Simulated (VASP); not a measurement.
# Ag2O (Pn-3m) in VASP: a series of runs

Runs on Ag2O. Level: PBE. Tasks: single point.

All numbers are computed with VASP 6.6.1; they aren't measurements. Logs are shortened: lines on timing, memory, paths and dates and some standing lists are left out, and cuts for length are marked.

### 1 The cell of the first run

It takes space group Pn-3m (No. 224, cubic). The conventional cell has a = 4.654 Å, b = 4.654 Å, c = 4.654 Å, α = 90.00°, β = 90.00°, γ = 90.00°. Within 2.7 Å of Ag (site symmetry -3m) lie 2 O at 2.02 Å. O (site symmetry -43m) has 4 Ag at 2.02 Å within 2.7 Å.

### 2 Single point, PBE

Contents of INCAR:

```
SYSTEM = Ag2O
PREC     = Accurate       ! precision mode
ENCUT    = 600            ! plane-wave cutoff, eV
EDIFF    = 1E-6           ! SCF threshold, eV
ISMEAR   = -1             ! smearing method
SIGMA    = 0.05           ! smearing width, eV
LREAL    = .FALSE.        ! projectors in reciprocal space
LASPH    = .TRUE.         ! aspherical terms in the spheres
NELM     = 120            ! most SCF steps
ALGO     = Normal         ! electronic algorithm
ISIF     = 2              ! what is computed and relaxed
LWAVE    = .FALSE.        ! write WAVECAR
LCHARG   = .FALSE.        ! write CHGCAR
GGA      = PE             ! functional
NBANDS   = 37             ! bands
GGA_COMPAT= .FALSE.
```

Contents of KPOINTS:

```
regular mesh
0
G
  5 5 5
  0 0 0
```

Contents of POSCAR:

```
Ag2O
1.0
    4.6542354267      0.0000000000      0.0000000000
    0.0000000000      4.6542354267      0.0000000000
    0.0000000000      0.0000000000      4.6542354267
Ag O
4 2
Direct
    0.7500000000      0.2500000000      0.7500000000
    0.7500000000      0.7500000000      0.2500000000
    0.2500000000      0.7500000000      0.7500000000
    0.2500000000      0.2500000000      0.2500000000
    0.5000000000      0.5000000000      0.5000000000
    0.0000000000      0.0000000000      0.0000000000
```

Potentials or basis: VASP PAW PBE potentials, release 64 (Ag, O).

Started as:

```bash
cat potpaw_PBE.64/Ag/POTCAR potpaw_PBE.64/O/POTCAR > POTCAR
mpirun -np 1 vasp_std > vasp.out
```

OUTCAR:

```text
SYSTEM = Ag2O
   PREC = Accurate
   ENCUT = 600
   EDIFF = 1E-6
   ISMEAR = -1
   LREAL = .FALSE.
   LASPH = .TRUE.
   NELM = 120
   ISIF = 2
   GGA = PE

 ion  position               nearest neighbor table
   1  0.750  0.250  0.750-   5 2.02   6 2.02   4 3.29   2 3.29   3 3.29   2 3.29   4 3.29   2 3.29
                             3 3.29   2 3.29   3 3.29   4 3.29   4 3.29   3 3.29
   2  0.750  0.750  0.250-   5 2.02   6 2.02   4 3.29   1 3.29   3 3.29   1 3.29   3 3.29   1 3.29
                             4 3.29   1 3.29   3 3.29   4 3.29   3 3.29   4 3.29
   3  0.250  0.750  0.750-   5 2.02   6 2.02   4 3.29   1 3.29   2 3.29   2 3.29   4 3.29   1 3.29
                             4 3.29   4 3.29   1 3.29   2 3.29   2 3.29   1 3.29
   4  0.250  0.250  0.250-   5 2.02   6 2.02   3 3.29   1 3.29   2 3.29   1 3.29   3 3.29   2 3.29
                             3 3.29   3 3.29   1 3.29   2 3.29   1 3.29   2 3.29
   5  0.500  0.500  0.500-   1 2.02   2 2.02   3 2.02   4 2.02
   6  0.000  0.000  0.000-   1 2.02   2 2.02   3 2.02   4 2.02

  LATTYP: Found a simple cubic cell.
 ALAT       =     4.6542354267

  Lattice vectors:

 A1 = (   4.6542354267,   0.0000000000,   0.0000000000)
 A2 = (   0.0000000000,   4.6542354267,   0.0000000000)
 A3 = (   0.0000000000,   0.0000000000,   4.6542354267)

Analysis of symmetry for initial positions (statically):
=====================================================================
 Subroutine PRICEL returns:
 Original cell was already a primitive cell.

 Routine SETGRP: Setting up the symmetry group for a
 simple cubic supercell.

 Subroutine GETGRP returns: Found 48 space group operations
 (whereof 24 operations were pure point group operations)
 out of a pool of 48 trial point group operations.

The static configuration has the point symmetry T_d .
 The point group associated with its full space group is O_h .

Analysis of symmetry for dynamics (positions and initial velocities):
=====================================================================
 Subroutine PRICEL returns:
 Original cell was already a primitive cell.

 Routine SETGRP: Setting up the symmetry group for a
 simple cubic supercell.

 Subroutine GETGRP returns: Found 48 space group operations
 (whereof 24 operations were pure point group operations)
 out of a pool of 48 trial point group operations.

The dynamic configuration has the point symmetry T_d .
 The point group associated with its full space group is O_h .

 Subroutine INISYM returns: Found 48 space group operations
 (whereof 24 operations are pure point group operations),
 and found     1 'primitive' translations

----------------------------------------------------------------------------------------

                                     Primitive cell

  volume of cell :     100.8196

  direct lattice vectors                    reciprocal lattice vectors
     4.654235427  0.000000000  0.000000000     0.214858061  0.000000000  0.000000000
     0.000000000  4.654235427  0.000000000     0.000000000  0.214858061  0.000000000
     0.000000000  0.000000000  4.654235427     0.000000000  0.000000000  0.214858061

  length of vectors
     4.654235427  4.654235427  4.654235427     0.214858061  0.214858061  0.214858061

  position of ions in fractional coordinates (direct lattice)
     0.750000000  0.250000000  0.750000000
     0.750000000  0.750000000  0.250000000
     0.250000000  0.750000000  0.750000000
     0.250000000  0.250000000  0.250000000
     0.500000000  0.500000000  0.500000000
     0.000000000  0.000000000  0.000000000

  ion indices of the primitive-cell ions
   primitive index   ion index
                 1           1
                 2           2
                 3           3
                 4           4
                 5           5
                 6           6

----------------------------------------------------------------------------------------

 KPOINTS: regular mesh

Automatic generation of k-mesh.
 Grid dimensions read from file:
 generate k-points for:    5    5    5

 Generating k-lattice:

  Cartesian coordinates                     Fractional coordinates (reciprocal lattice)
     0.042971612  0.000000000  0.000000000     0.200000000  0.000000000  0.000000000
     0.000000000  0.042971612  0.000000000     0.000000000  0.200000000  0.000000000
     0.000000000  0.000000000  0.042971612     0.000000000  0.000000000  0.200000000

  Length of vectors
     0.042971612  0.042971612  0.042971612

  Shift w.r.t. Gamma in fractional coordinates (k-lattice)
     0.000000000  0.000000000  0.000000000

 Subroutine IBZKPT returns following result:
 ===========================================

 Found     10 irreducible k-points:

 Following reciprocal coordinates:
            Coordinates               Weight
  0.000000  0.000000  0.000000      1.000000
  0.200000  0.000000  0.000000      6.000000
  0.400000  0.000000  0.000000      6.000000
  0.200000  0.200000  0.000000     12.000000
  0.400000  0.200000  0.000000     24.000000
  0.400000  0.400000  0.000000     12.000000
  0.200000  0.200000  0.200000      8.000000
  0.400000  0.200000  0.200000     24.000000
  0.400000  0.400000  0.200000     24.000000
  0.400000  0.400000  0.400000      8.000000
   k-points           NKPTS =     10   k-points in BZ     NKDIM =     10   number of bands    NBANDS=     37
   number of dos      NEDOS =    301   number of ions     NIONS =      6
   total plane-waves  NPLWV =  64000
   dimension x,y,z NGX =    40 NGY =   40 NGZ =   40
   dimension x,y,z NGXF=    80 NGYF=   80 NGZF=   80
   ions per type =               4   2
   NGX,Y,Z   is equivalent  to a cutoff of  14.29, 14.29, 14.29 a.u.
   NGXF,Y,Z  is equivalent  to a cutoff of  28.58, 28.58, 28.58 a.u.
 SYSTEM =  Ag2O
   PREC   = accura    normal or accurate (medium, high low for compatibility)
   ISTART =      0    job   : 0-new  1-cont  2-samecut
   ICHARG =      2    charge: 1-file 2-atom 10-const
   ISPIN  =      1    spin polarized calculation?
   LNONCOLLINEAR =      F non collinear calculations
   LSORBIT =      F    spin-orbit coupling
   LASPH  =      T    aspherical Exc in radial PAW
   ENCUT  =  600.0 eV  44.10 Ry    6.64 a.u.   9.30  9.30  9.30*2*pi/ulx,y,z
   NELM   =    120;   NELMIN=  2; NELMDL= -5     # of ELM steps
   EDIFF  = 0.1E-05   stopping-criterion for ELM
   LREAL  =      F    real-space projection
   EDIFFG = 0.1E-04   stopping-criterion for IOM
   NSW    =      0    number of steps for IOM
   IBRION =     -1    ionic relax: 0-MD 1-quasi-New 2-CG
   NFREE  =      0    steps in history (QN), initial steepest desc. (CG)
   ISIF   =      2    stress and relaxation
   ISYM   =      2    0-nonsym 1-usesym 2-fastsym
   POTIM  = 0.5000    time-step for ionic-motion
   TEBEG  =    0.0;   TEEND  =   0.0 temperature during run
   PSTRESS=    0.0 pullay stress
   NELECT =      56.0000    total number of electrons
   NUPDOWN=      -1.0000    fix difference up-down
   EMIN   =  10.00;   EMAX   =-10.00  energy-range for DOS
   EFERMI =   0.00;   METHOD = LEGACY
   ISMEAR =    -1;   SIGMA  =   0.05  broadening in eV -4-tet -1-fermi 0-gaus
   EFERMI_NEDOS =   21; number of points for ismear=-14 and -15
   IALGO  =     38    algorithm
   IMIX   =      4    mixing-type and parameters
     AMIX     =   0.40;   BMIX     =  1.00
     AMIX_MAG =   1.60;   BMIX_MAG =  1.00
  volume/ion in A,a.u.               =      16.80       113.39
  Fermi-wavevector in a.u.,A,eV,Ry     =   1.345723  2.543049 24.639765  1.810972
  Thomas-Fermi vector in A             =   2.473613
   LORBIT       =      0    0 simple, 1 ext, 2 COOP (PROOUT), +10 PAW based schemes
   GGA     = PE    functional components
   LHFCALC =     F    Hartree Fock is set to
   AEXX    =    0.0000 exact exchange contribution
   IVDW    =     0    specifies the selected vdW correction
   LEPSILON=     F    determine dielectric tensor
   LRPA    =     F    only Hartree local field effects (RPA)
 non-spin polarized calculation
  energy-cutoff  :      600.00
  volume of cell :      100.82
 maximum number of plane-waves:      3407
 NGX is ok and might be reduce to    40
   NGX = 19   NGY = 19   NGZ = 19

 number of electron      56.0000030 magnetization

 Free energy of the ion-electron system (eV)
  ---------------------------------------------------
  ext. energy  EPLUGINS =         0.00000000
  ---------------------------------------------------
  free energy    TOTEN  =       -21.19042585 eV

  energy without entropy =      -21.18841187  energy(sigma->0) =      -21.18941886

 E-fermi :   5.3414     XC(G=0): -10.7700

 val. band max:        5.2411585577   @ k =   0.0000   0.0000   0.0000
 cond. band min:       5.3456050438   @ k =   0.0000   0.0000   0.0000
 fundamental gap:      0.1044464861
 Fermi energy:         5.3413701295

 k-point     1 :       0.0000    0.0000    0.0000
  band No.  band energies     occupation
      1     -14.0695      2.00000
      2     -13.2892      2.00000
      3      -2.0722      2.00000
      4      -2.0722      2.00000
      5      -2.0722      2.00000
      6       0.2755      2.00000
[... 29 lines left out ...]
     36      14.0113      0.00000
     37      14.0113      0.00000

 k-point     2 :       0.2000    0.0000    0.0000
  band No.  band energies     occupation
      1     -13.9993      2.00000
      2     -13.3687      2.00000
      3      -1.9319      2.00000
      4      -1.9319      2.00000
      5      -1.8716      2.00000
      6       0.2870      2.00000
[... 29 lines left out ...]
     36      13.5600      0.00000
     37      13.5600      0.00000

 k-point     3 :       0.4000    0.0000    0.0000
  band No.  band energies     occupation
      1     -13.8118      2.00000
      2     -13.5713      2.00000
      3      -1.5977      2.00000
      4      -1.5977      2.00000
      5      -1.3126      2.00000
      6      -0.5152      2.00000
[... 29 lines left out ...]
     36      13.0168      0.00000
     37      13.0168      0.00000
[... 201 lines left out ...]
 k-point     9 :       0.4000    0.4000    0.2000
  band No.  band energies     occupation
      1     -13.8638      2.00000
      2     -13.4977      2.00000
      3      -1.7933      2.00000
      4      -1.7395      2.00000
      5      -1.4331      2.00000
      6      -0.3148      2.00000
[... 29 lines left out ...]
     36      13.9911      0.00000
     37      15.2833      0.00000

 k-point    10 :       0.4000    0.4000    0.4000
  band No.  band energies     occupation
      1     -13.9641      2.00000
      2     -13.3776      2.00000
      3      -1.8697      2.00000
      4      -1.8697      2.00000
      5      -1.7741      2.00000
      6       0.2244      2.00000
[... 29 lines left out ...]
     36      12.5114      0.00000
     37      17.6012      0.00000

------------------------ aborting loop because EDIFF is reached ----------------------------------------

  FORCE on cell =-STRESS in cart. coord.  units (eV):
  Direction    XX          YY          ZZ          XY          YZ          ZX
  --------------------------------------------------------------------------------------
  -------------------------------------------------------------------------------------
  Total        5.6273169      5.6273169      5.6273169      0.0000000     -0.0000000      0.0000000
  in kB       89.4266399     89.4266399     89.4266399      0.0000000     -0.0000000      0.0000000
  external PRESSURE =      89.4266399 kB  Pullay stress =       0.0000000 kB

 VOLUME and BASIS-vectors are now :
 -----------------------------------------------------------------------------
  energy-cutoff  :      600.00
  volume of cell :      100.82
      direct lattice vectors                 reciprocal lattice vectors
     4.654235427  0.000000000  0.000000000     0.214858061  0.000000000  0.000000000
     0.000000000  4.654235427  0.000000000     0.000000000  0.214858061  0.000000000
     0.000000000  0.000000000  4.654235427     0.000000000  0.000000000  0.214858061

 POSITION                                       TOTAL-FORCE (eV/Angst)
 -----------------------------------------------------------------------------------
      3.49068      1.16356      3.49068        -0.000000     -0.000000     -0.000000
      3.49068      3.49068      1.16356         0.000000     -0.000000      0.000000
      1.16356      3.49068      3.49068        -0.000000      0.000000     -0.000000
      1.16356      1.16356      1.16356        -0.000000      0.000000      0.000000
      2.32712      2.32712      2.32712         0.000000      0.000000      0.000000
      0.00000      0.00000      0.00000         0.000000      0.000000      0.000000
 -----------------------------------------------------------------------------------
    total drift:                                0.000000     -0.000000     -0.000000

  FREE ENERGIE OF THE ION-ELECTRON SYSTEM (eV)
  ---------------------------------------------------
  free  energy   TOTEN  =       -21.1904258489 eV

  energy  without entropy=      -21.1884118676  energy(sigma->0) =      -21.18941886
```

It took 46 s on 1 thread of Intel Xeon Platinum 8488C (Sapphire Rapids), shared host; peak memory 0.25 GiB.

What came out:

- Free energy: -21.1904 eV
- Pressure: 8.9 GPa
- Band gap on the k mesh: 0.10 eV

### 3 Single point, PBE

This run uses another cell than the first one, of 17.85 Å³/atom.

Contents of INCAR:

```
PREC = Accurate
ENCUT = 600
EDIFF = 1E-6
ISMEAR = -1
SIGMA = 0.05
LREAL = F
LASPH = T
NELM = 120
ALGO = Normal
ISIF = 2
LWAVE = F
LCHARG = F
GGA = PE
NBANDS = 37
GGA_COMPAT = F
```

Contents of KPOINTS:

```
regular mesh
0
Gamma
  5 5 5
```

POSCAR, as its differences from that of step 2:

```diff
@@ -2,5 +2,5 @@
 1.0
-    4.6542354267      0.0000000000      0.0000000000
-    0.0000000000      4.6542354267      0.0000000000
-    0.0000000000      0.0000000000      4.6542354267
+    4.7492459437      0.0000000000      0.0000000000
+    0.0000000000      4.7492459437      0.0000000000
+    0.0000000000      0.0000000000      4.7492459437
 Ag O
```

Potentials or basis: VASP PAW PBE potentials, release 64 (Ag, O).

Started as:

```bash
cat potpaw_PBE.64/Ag/POTCAR potpaw_PBE.64/O/POTCAR > POTCAR
mpirun -np 1 vasp_std > vasp.out
```

It took 44 s on 1 thread of Intel Xeon Platinum 8488C (Sapphire Rapids), shared host; peak memory 0.25 GiB.

The run converged. Its results:

| Property | Result |
| --- | --- |
| Free energy | -21.4241 eV |
| Pressure | 2.9 GPa |

Levels at points of the mesh, in eV from the Fermi level:
| k point | band 26 | band 27 | band 28 | band 29 | band 30 | band 31 |
| --- | --- | --- | --- | --- | --- | --- |
| (0.00, 0.00, 0.00) | -0.08 | -0.08 | -0.08 | -0.07 | 2.02 | 2.02 |
